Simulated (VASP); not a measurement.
# CdTe, excitations by TDDFT: which settings are enough?

CdTe, F-43m (no. 216), 2 atoms in the cell. DDH, TDDFT by the Casida equation; PAW potentials Te_GW, Cd_GW (PBE set). VASP 6.6.1.

Wanted: first bright excitation within 0.05 eV; spectrum broadened by 0.3 eV (imaginary part of ε) within 12 %.

POSCAR:
```
CdTe
1.0
    0.0000000000      3.2050000000      3.2050000000
    3.2050000000      0.0000000000      3.2050000000
    3.2050000000      3.2050000000      0.0000000000
Te Cd
1 1
Direct
    0.7500000000      0.7500000000      0.7500000000
    0.0000000000      0.0000000000      0.0000000000
```

The series start from Conduction bands in the pairs: 4; Valence bands in the pairs: 3; Largest pair energy, which also ends the spectrum (eV): 25; Cutoff of the response function (eV): 150; Grid for exchange-like terms: Normal; k mesh: 4 × 4 × 4. Each series keeps the choices made before it, and each single choice may use up half of a tolerance. Times cover all steps of a run.

## Conduction bands in the pairs

| Conduction bands in the pairs | First bright excitation (eV) | Spectrum broadened by 0.3 eV (imaginary part of ε), largest deviation against the largest value | Time (s) |
|---|---|---|---|
| 1 | 1.790 | 24 % | 113 |
| 2 | 1.789 | 18 % | 114 |
| 4 | 1.789 | 6.1 % | 115 |
| 8 (reference) | 1.789 | 0 % | 120 |

Chosen: 8; the next looser run is off by more than half of the tolerance, so convergence isn't shown beyond this value.

## Valence bands in the pairs

| Valence bands in the pairs | First bright excitation (eV) | Spectrum broadened by 0.3 eV (imaginary part of ε), largest deviation against the largest value | Time (s) |
|---|---|---|---|
| 1 | 1.790 | 40 % | 117 |
| 2 | 1.789 | 9.3 % | 118 |
| 3 | 1.789 | 0.96 % | 120 |
| 4 | 1.789 | 0.15 % | 122 |
| 6 (reference) | 1.788 | 0 % | 128 |

Chosen: 3, the loosest value from which every tighter one stays within half of the tolerance.

## Largest pair energy, which also ends the spectrum (eV)

| Largest pair energy, which also ends the spectrum (eV) | First bright excitation (eV) | Spectrum broadened by 0.3 eV (imaginary part of ε), largest deviation against the largest value | Time (s) |
|---|---|---|---|
| 9 | 1.789 | 21 % | 118 |
| 13 | 1.789 | 2.4 % | 118 |
| 18 | 1.789 | 0.02 % | 119 |
| 25 (reference) | 1.789 | 0 % | 120 |

Chosen: 13.

## Cutoff of the response function (eV)

| Cutoff of the response function (eV) | First bright excitation (eV) | Spectrum broadened by 0.3 eV (imaginary part of ε), largest deviation against the largest value | Time (s) |
|---|---|---|---|
| 40 | 1.782 | 5.7 % | 118 |
| 80 | 1.789 | 0.19 % | 118 |
| 150 (reference) | 1.789 | 0 % | 118 |

Chosen: 40.

## Grid for exchange-like terms

| Grid for exchange-like terms | First bright excitation (eV) | Spectrum broadened by 0.3 eV (imaginary part of ε), largest deviation against the largest value | Time (s) |
|---|---|---|---|
| Normal | 1.782 | 0 % | 118 |
| Fast | 1.782 | 0.0069 % | 116 |

Chosen: Normal; no other choice that stays within half of the tolerance saves 30 % of the time.

## k mesh

| k mesh | First bright excitation (eV) | Spectrum broadened by 0.3 eV (imaginary part of ε), largest deviation against the largest value | Time (s) |
|---|---|---|---|
| 2 × 2 × 2 | 1.559 | 289 % | 68 |
| 4 × 4 × 4 | 1.782 | 53 % | 118 |
| 6 × 6 × 6 (reference) | 1.850 | 0 % | 455 |

Chosen: 6 × 6 × 6; the next looser run is off by more than half of the tolerance, so convergence isn't shown beyond this value.

## All choices together

| Input | First bright excitation (eV) | Spectrum broadened by 0.3 eV (imaginary part of ε), largest deviation against the largest value | Time (s) |
|---|---|---|---|
| default band counts on the coarsest mesh (naive) | 1.603 | 264 % | 68 |
| chosen settings | 1.850 | 3.9 % | 455 |
| reference settings throughout | 1.852 | 0 % | 739 |

The chosen settings stay within the tolerance of the reference run, but the reference itself isn't shown to be converged in: Conduction bands in the pairs, k mesh.

## The input

INCAR.step1:
```
SYSTEM = CdTe
  PREC = Accurate
  ENCUT = 260
  ISMEAR = 0
  SIGMA = 0.02
  EDIFF = 1E-8
  LASPH = .TRUE.
  KPAR = 4
  LWAVE = .FALSE.
  LCHARG = .FALSE.
  LEPSILON = .TRUE.
  LRPA = .TRUE.
```

INCAR.step2:
```
SYSTEM = CdTe
  PREC = Accurate
  ENCUT = 260
  ISMEAR = 0
  SIGMA = 0.02
  EDIFF = 1E-5
  LASPH = .TRUE.
  KPAR = 4
  LWAVE = .TRUE.
  LCHARG = .FALSE.
  NBANDS = 21
```

INCAR.step3:
```
SYSTEM = CdTe
  PREC = Accurate
  ENCUT = 260
  ISMEAR = 0
  SIGMA = 0.02
  EDIFF = 1E-7
  LASPH = .TRUE.
  KPAR = 4
  LWAVE = .TRUE.
  LCHARG = .FALSE.
  LOPTICS = .TRUE.
  ALGO = Normal
  NBANDS = 21
  NEDOS = 2000
  CSHIFT = 0.1
  GGA = PE
  LHFCALC = .TRUE.
  LMODELHF = .TRUE.
  AEXX = 0.1168
  HFSCREEN = 1.07
  ISTART = 1
  PRECFOCK = Fast
```

INCAR.step4:
```
SYSTEM = CdTe
  PREC = Accurate
  ENCUT = 260
  ISMEAR = 0
  SIGMA = 0.02
  EDIFF = 1E-7
  LASPH = .TRUE.
  KPAR = 4
  LWAVE = .FALSE.
  LCHARG = .FALSE.
  ALGO = TDHF
  NBANDS = 21
  NBANDSO = 3
  NBANDSV = 8
  IBSE = 2
  NBSEEIG = 4
  LHARTREE = .TRUE.
  LADDER = .TRUE.
  LFXC = .FALSE.
  ENCUTGW = 40
  GGA = PE
  LHFCALC = .TRUE.
  LMODELHF = .TRUE.
  AEXX = 0.1168
  HFSCREEN = 1.07
  PRECFOCK = Normal
  ANTIRES = 0
  OMEGAMAX = 13
  CSHIFT = 0.15
  NOMEGA = 1000
  ISTART = 1
```

KPOINTS.step1:
```
k-points
0
Gamma
  10 10 10
```

KPOINTS.step2:
```
Automatic mesh
0
Gamma
  6 6 6
  0 0 0
```

Commands (each step's output is kept before the next begins):
```
cat potpaw_PBE.64/Te_GW/POTCAR potpaw_PBE.64/Cd_GW/POTCAR > POTCAR
cp INCAR.step1 INCAR
cp KPOINTS.step1 KPOINTS
mpirun -np 4 vasp_std > vasp.out
rm WAVECAR CHG
cp INCAR.step2 INCAR
cp KPOINTS.step2 KPOINTS
mpirun -np 4 vasp_std > vasp.out
cp INCAR.step3 INCAR
mpirun -np 4 vasp_std > vasp.out
cp INCAR.step4 INCAR
mpirun -np 4 vasp_std > vasp.out
```

Limits: The 6×6×6 mesh is coarse for a spectrum: peaks stand apart that a denser mesh merges, and ε at zero frequency can be far too high; spin-orbit coupling is left out, which can matter with atoms this heavy; the pairs hold 3 valence and 8 conduction bands, and what lies beyond is missing from ε.

The chosen input took VASP 6.6.1 455 s on 4 cores (AMD EPYC 9R45 (Zen 5)), a shared host.

## An input that fails: more empty bands than computed

VASP's message: The number of conduction bands in the BSE kernel exeeds NBANDS.Reduce NBANDSV or redo the preceeding steps with larger NBANDS.

Changes against the starting input:
```
(step 4)
- NBANDSV = 4
+ NBANDSV = 400
```
